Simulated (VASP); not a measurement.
## NbN with LDA: from relaxation to properties

What structure does NbN take at this level, and what are its properties? The steps: relaxing cell and atoms (LDA), second relaxation, single point with fields (LDA), band structure (LDA), density of states (LDA), zone-centre phonons (LDA), volume scan with LDA and fit for LDA. The start is a cell from a database of measured crystal structures.

Main program and level: VASP 6.6.1; LDA; plane waves and PAW (Nb_sv, N).

### Step 1. Starting point

Before any relaxation, the start is as follows. Symmetry: P6_3/mmc, No. 194, hexagonal system. Conventional cell: a = 2.967 Å, b = 2.967 Å, c = 5.538 Å, α = 90.00°, β = 90.00°, γ = 120.00°. Nb has 6 N at 2.20 Å nearest. Nearest to N lie 6 Nb at 2.20 Å. Farther neighbours and most contacts between anions are not listed.

Structure file:

```xyz
4
Lattice="2.9670 0.0000 0.0000 -1.4835 2.5695 0.0000 0.0000 0.0000 5.5380" Properties=species:S:1:pos:R:3 pbc="T T T"
Nb    0.0000    1.7130    1.3845
Nb    1.4835    0.8565    4.1535
N     0.0000    0.0000    0.0000
N     0.0000    0.0000    2.7690
```

### Step 2. Relaxing cell and atoms (LDA)

Properties are meant for the cell that this level of theory prefers, so cell and atoms are relaxed first (ISIF = 3) until forces and stress are small; EDIFFG sets the threshold. LDA, the lowest rung, knows the local density alone.

File INCAR:

```
SYSTEM = NbN
PREC = Accurate
ENCUT = 520
EDIFF = 1E-06
NELM = 100
ISMEAR = 0
SIGMA = 0.05
LREAL = .FALSE.
ALGO = Normal
GGA = CA
NBANDS = 24
LASPH = .TRUE.
LORBIT = 11
LWAVE = .FALSE.
LCHARG = .FALSE.
KPAR = 4
IBRION = 2
NSW = 60
ISIF = 3
EDIFFG = -0.01
```

File POSCAR:

```
NbN
1.0
    2.9670000000      0.0000000000      0.0000000000
   -1.4835000000      2.5694973730      0.0000000000
    0.0000000000      0.0000000000      5.5380000000
Nb N
2 2
Direct
    0.3333333333      0.6666666667      0.2500000000
    0.6666666667      0.3333333333      0.7500000000
    0.0000000000      0.0000000000      0.0000000000
    0.0000000000      0.0000000000      0.5000000000
```

File KPOINTS:

```
Automatic mesh
0
Gamma
7 7 4
0 0 0
```

Potentials, in the order of the species: Nb_sv and N (LDA family, release 64).

The run is started by

```sh
$ mpirun -np 4 vasp_std
```

The log of the run:

```text
[banner, memory and clock lines left out]
running    4 mpi-ranks, on    1 nodes
 distrk:  each k-point on    1 cores,    4 groups
 distr:  one band on    1 cores,    1 groups

 POSCAR found type information on POSCAR NbN
 POSCAR found :  2 types and       4 ions
 LDA part: xc-table for (Slater(with rela. corr.)+CA(PZ))
 , standard interpolation
 POSCAR, INCAR and KPOINTS ok, starting setup
 FFT: planning ... GRIDC
 FFT: planning ... GRID_SOFT
 FFT: planning ... GRID
 WAVECAR not read
 entering main loop
       N       E                     dE             d eps       ncg     rms          rms(c)
DAV:   1     0.428698142668E+03    0.42870E+03   -0.19988E+04  1152   0.160E+03
DAV:   2    -0.152924767554E+02   -0.44399E+03   -0.42959E+03  1440   0.653E+02
DAV:   3    -0.509357577343E+02   -0.35643E+02   -0.35228E+02  2152   0.146E+02
DAV:   4    -0.525523745852E+02   -0.16166E+01   -0.16124E+01  1760   0.257E+01
DAV:   5    -0.526219820534E+02   -0.69607E-01   -0.69427E-01  2024   0.539E+00    0.178E+01
DAV:   6    -0.465429555302E+02    0.60790E+01   -0.37468E+01  1784   0.408E+01    0.633E+00
DAV:   7    -0.462958261369E+02    0.24713E+00   -0.27607E+00  2128   0.118E+01    0.385E+00
DAV:   8    -0.462629553954E+02    0.32871E-01   -0.30782E-01  1600   0.366E+00    0.861E-01
DAV:   9    -0.462600914268E+02    0.28640E-02   -0.49821E-02  2048   0.163E+00    0.422E-01
DAV:  10    -0.462602446158E+02   -0.15319E-03   -0.61002E-03  1776   0.794E-01    0.120E-01
DAV:  11    -0.462601498937E+02    0.94722E-04   -0.69169E-04  1728   0.271E-01    0.462E-02
DAV:  12    -0.462601470300E+02    0.28637E-05   -0.22582E-05  1728   0.446E-02    0.165E-02
DAV:  13    -0.462601471518E+02   -0.12176E-06   -0.19292E-06  1192   0.202E-02
   1 F= -.46260147E+02 E0= -.46258435E+02  d E =-.462601E+02
 curvature:   0.00 expect dE= 0.000E+00 dE for cont linesearch  0.000E+00
 trial: gam= 0.00000 g(F)=  0.578E-46 g(S)=  0.225E+00 ort = 0.000E+00 (trialstep = 0.100E+01)
 search vector abs. value=  0.225E+00
 bond charge predicted
       N       E                     dE             d eps       ncg     rms          rms(c)
DAV:   1    -0.478496976888E+02   -0.15896E+01   -0.74059E+01  1376   0.109E+02    0.131E+01
DAV:   2    -0.465404215275E+02    0.13093E+01   -0.57672E+00  1920   0.280E+01    0.480E+00
DAV:   3    -0.460506917791E+02    0.48973E+00   -0.15714E+00  2144   0.123E+01    0.216E+00
DAV:   4    -0.460812725633E+02   -0.30581E-01   -0.22939E-01  1840   0.248E+00    0.939E-01
DAV:   5    -0.460968298305E+02   -0.15557E-01   -0.59823E-02  2288   0.179E+00    0.697E-01
DAV:   6    -0.461077553383E+02   -0.10926E-01   -0.33613E-02  2256   0.126E+00    0.101E-01
DAV:   7    -0.461076304922E+02    0.12485E-03   -0.12772E-03  1736   0.325E-01    0.709E-02
DAV:   8    -0.461076407894E+02   -0.10297E-04   -0.34356E-04  2112   0.123E-01    0.231E-02
DAV:   9    -0.461076413414E+02   -0.55207E-06   -0.10570E-05  1712   0.332E-02    0.345E-03
DAV:  10    -0.461076414301E+02   -0.88637E-07   -0.64040E-07   992   0.866E-03
   2 F= -.46107641E+02 E0= -.46106004E+02  d E =0.152506E+00
[... from here on, the cycles between the ionic steps are left out ...]
   3 F= -.46296282E+02 E0= -.46294427E+02  d E =-.361346E-01
   4 F= -.46296299E+02 E0= -.46294445E+02  d E =-.361522E-01
   5 F= -.46296284E+02 E0= -.46294430E+02  d E =-.361372E-01
   6 F= -.46297118E+02 E0= -.46295485E+02  d E =-.833747E-03
   7 F= -.46297145E+02 E0= -.46295471E+02  d E =-.860370E-03
   8 F= -.46297146E+02 E0= -.46295467E+02  d E =-.861117E-03
   9 F= -.46296944E+02 E0= -.46295156E+02  d E =-.659275E-03
  10 F= -.46297144E+02 E0= -.46295456E+02  d E =-.859555E-03
  11 F= -.46297101E+02 E0= -.46295409E+02  d E =0.425250E-04
 trial-energy change:    0.000043  1 .order    0.000041   -0.000108    0.000189
 step:   0.3027(harm=  0.3027)  dis= 0.00000  next Energy=   -46.297164 (dE=-0.197E-04)
 bond charge predicted
       N       E                     dE             d eps       ncg     rms          rms(c)
DAV:   1    -0.462974442003E+02   -0.34279E-03   -0.11808E-02  1384   0.137E+00    0.146E-01
DAV:   2    -0.462972332336E+02    0.21097E-03   -0.95552E-04  1944   0.345E-01    0.618E-02
DAV:   3    -0.462971523708E+02    0.80863E-04   -0.28367E-04  2112   0.158E-01    0.227E-02
DAV:   4    -0.462971583935E+02   -0.60227E-05   -0.37973E-05  1864   0.325E-02    0.103E-02
DAV:   5    -0.462971627229E+02   -0.43294E-05   -0.18177E-05  2248   0.276E-02    0.708E-03
DAV:   6    -0.462971629658E+02   -0.24293E-06   -0.14758E-06   896   0.921E-03
  12 F= -.46297163E+02 E0= -.46295473E+02  d E =-.190095E-04
 curvature:  -0.15 expect dE=-0.420E-06 dE for cont linesearch -0.109E-06
 trial: gam= 0.00000 g(F)=  0.810E-48 g(S)=  0.278E-05 ort =-0.969E-05 (trialstep = 0.726E+00)
 search vector abs. value=  0.278E-05
 reached required accuracy - stopping structural energy minimisation
```

It took 51 s on 4 MPI ranks of AMD EPYC 7R43, shared host; peak memory 0.51 GiB; 3.3 min of CPU time.

Lines that name or quote the potential files are left out of all logs, and their timing lines are given in words.

From OUTCAR (step 2):

```text
ion  position               nearest neighbor table
   1  0.333  0.667  0.250-   3 2.20   4 2.20   3 2.20   4 2.20   3 2.20   4 2.20
   2  0.667  0.333  0.750-   3 2.20   4 2.20   3 2.20   4 2.20   3 2.20   4 2.20
   3  0.000  0.000  0.000-   1 2.20   2 2.20   1 2.20   2 2.20   2 2.20   1 2.20
   4  0.000  0.000  0.500-   1 2.20   2 2.20   1 2.20   2 2.20   2 2.20   1 2.20

  LATTYP: Found a hexagonal cell.
 ALAT       =     2.9670000000
 C/A-ratio  =     1.8665318504

 Subroutine GETGRP returns: Found 24 space group operations
 (whereof 12 operations were pure point group operations)

The static configuration has the point symmetry D_3d.
 The point group associated with its full space group is D_6h.

 Found     24 irreducible k-points:

   k-points           NKPTS =     24   k-points in BZ     NKDIM =     24   number of bands    NBANDS=     24

   dimension x,y,z NGX =    24 NGY =   24 NGZ =   42
   dimension x,y,z NGXF=    48 NGYF=   48 NGZF=   84

   ENCUT  =  520.0 eV  38.22 Ry    6.18 a.u.   5.52  5.52 10.30*2*pi/ulx,y,z

   NELECT =      36.0000    total number of electrons

 k-points in reciprocal lattice and weights: Automatic mesh
   0.00000000  0.00000000  0.00000000       0.005
   0.14285714  0.00000000  0.00000000       0.031
   0.28571429 -0.00000000  0.00000000       0.031
   0.42857143 -0.00000000  0.00000000       0.031
   0.14285714  0.14285714  0.00000000       0.031
   0.28571429  0.14285714  0.00000000       0.061
   0.42857143  0.14285714  0.00000000       0.031
   0.28571429  0.28571429  0.00000000       0.031
   0.00000000  0.00000000  0.25000000       0.010
[...]
0.42857143  0.14285714  0.50000000       0.031
   0.28571429  0.28571429  0.50000000       0.031

 average (electrostatic) potential at core
       1 -75.3881       2 -75.3881       3 -55.8035       4 -55.8035

 E-fermi :  13.7680

 k-point     1 :       0.0000    0.0000    0.0000
  band No.  band energies     occupation
    ...
     15       9.6581      2.00000
     16      10.9793      2.00000
     17      11.1762      2.00000
     18      12.8149      2.00000
     19      12.8149      2.00000
     20      14.1622      0.00000
     21      14.1622      0.00000
     22      14.6333      0.00000
     23      16.6490      0.00000
     24      17.6425      0.00000

 k-point     2 :       0.1429    0.0000    0.0000
  band No.  band energies     occupation
    ...
     15       9.0708      2.00000
     16      10.6238      2.00000
     17      11.3593      2.00000
     18      11.8311      2.00000
     19      13.4518      2.00000
     20      14.8077      0.00000
     21      15.6674      0.00000
     22      15.8351      0.00000
     23      16.9151      0.00000
     24      17.5321      0.00000

 k-point     3 :       0.2857   -0.0000    0.0000
  band No.  band energies     occupation
    ...
     14       8.1326      2.00000
     15       9.6307      2.00000
     16      10.3763      2.00000
     17      10.4061      2.00000
     18      13.2754      2.00000
     19      15.1786      0.00000
     20      15.6026      0.00000
     21      15.7157      0.00000
     22      16.3917      0.00000
     23      17.1206      0.00000
    ...

  Total        0.0012421      0.0012421     -0.0150798     -0.0000000     -0.0000000      0.0000000
  in kB        0.0484735      0.0484735     -0.5884898     -0.0000000     -0.0000000      0.0000000
  external PRESSURE =      -0.1638476 kB  Pullay stress =       0.0000000 kB

  energy-cutoff  :      520.00
  volume of cell :       41.06
      direct lattice vectors                 reciprocal lattice vectors
     2.946639332  0.000000000 -0.000000000     0.339369664  0.195935167  0.000000000
    -1.473319666  2.551864517  0.000000000     0.000000000  0.391870334  0.000000000
    -0.000000000 -0.000000000  5.459890437     0.000000000 -0.000000000  0.183153858

 POSITION                                       TOTAL-FORCE (eV/Angst)
 -----------------------------------------------------------------------------------
     -0.00000      1.70124      1.36497         0.000000      0.000000      0.000000
      1.47332      0.85062      4.09492        -0.000000     -0.000000      0.000000
      0.00000      0.00000     -0.00000        -0.000000      0.000000      0.000000
     -0.00000     -0.00000      2.72995         0.000000      0.000000      0.000000
 -----------------------------------------------------------------------------------
    total drift:                               -0.000000      0.000000     -0.000000

  FREE ENERGIE OF THE ION-ELECTRON SYSTEM (eV)
  ---------------------------------------------------
  free  energy   TOTEN  =       -46.2971629658 eV

  energy  without entropy=      -46.2937830070  energy(sigma->0) =      -46.29547299

 reached required accuracy - stopping structural energy minimisation

 total charge
# of ion       s       p       d       tot
------------------------------------------
    1        2.161   6.077   2.505  10.743
    2        2.161   6.077   2.505  10.743
    3        1.222   2.511   0.000   3.733
    4        1.222   2.511   0.000   3.733
--------------------------------------------------
tot          6.767  17.176   5.010  28.953

[... 3 further parts left out ...]
```

The k-mesh is coarse for a metal. The run keeps the 24 symmetry operations of its start, so it cannot find a distortion of lower symmetry.

Step by step:

```tsv
step	energy less that of the first step (eV)	largest force (eV/Å)	pressure (GPa)	volume (Å³)
1	0.0000	0.0000	-9.37	42.22
2	0.1525	0.0000	25.69	38.56
3	-0.0361	0.0000	-0.11	41.07
4	-0.0362	0.0000	0.09	41.04
5	-0.0361	0.0000	0.28	41.02
6	-0.0370	0.0000	0.22	41.03
7	-0.0370	0.0000	0.23	41.03
8	-0.0370	0.0000	0.21	41.03
9	-0.0368	0.0000	0.27	41.02
10	-0.0370	0.0000	0.24	41.03
11	-0.0370	0.0000	-0.41	41.10
12	-0.0370	0.0000	-0.02	41.06
```

```tsv
conventional cell, symmetrised	before	after	change
a (Å)	2.967	2.947	-0.7 %
b (Å)	2.967	2.947	-0.7 %
c (Å)	5.538	5.460	-1.4 %
volume (Å³/atom)	10.56	10.26	-2.8 %
```

The relaxed structure:

```
Nb N
1.0
     2.94664    0.00000    0.00000
    -1.47332    2.55186    0.00000
     0.00000    0.00000    5.45989
Nb N
2 2
Cartesian
  0.0000 1.7012 1.3650
  1.4733 0.8506 4.0949
  0.0000 0.0000 0.0000
  0.0000 0.0000 2.7299
```

This step gave:

```
electrons                       : 36
bands                           : 24
irreducible k-points            : 24
symmetry operations             : 24
free energy (TOTEN)             : -46.30 eV
energy at zero smearing         : -46.30 eV
Fermi energy                    : 13.77 eV
pressure                        : -0.01638 GPa
metallic                        : yes
SCF cycles over all ionic steps : 77
```

It ends with forces that vanish by symmetry and a pressure of -0.02 GPa. The volume lies -2.8 % from that of the database's start, which holds the thermal and zero-point expansion of its experiment.

[end of part 1 of 6]

[Lines on the potential files, build, host, timing and source positions are cut from VASP's logs without a mark.]

[Logs are printed without paths, hosts, clocks, repeated set-up lines and the standing remarks that a program may print on its own settings, such as how far it seeks lower states.]

[Hosts, paths, dates, database ids (printed as entryN), source tags and the programs' standing remarks are cut or masked in the printed files.]

[A measured line is paired with the nearest computed mode of its activity, which favours agreement.]

[In band tables of VASP the shares of atoms and orbitals are scaled to a sum of 1 inside the atoms' spheres.]
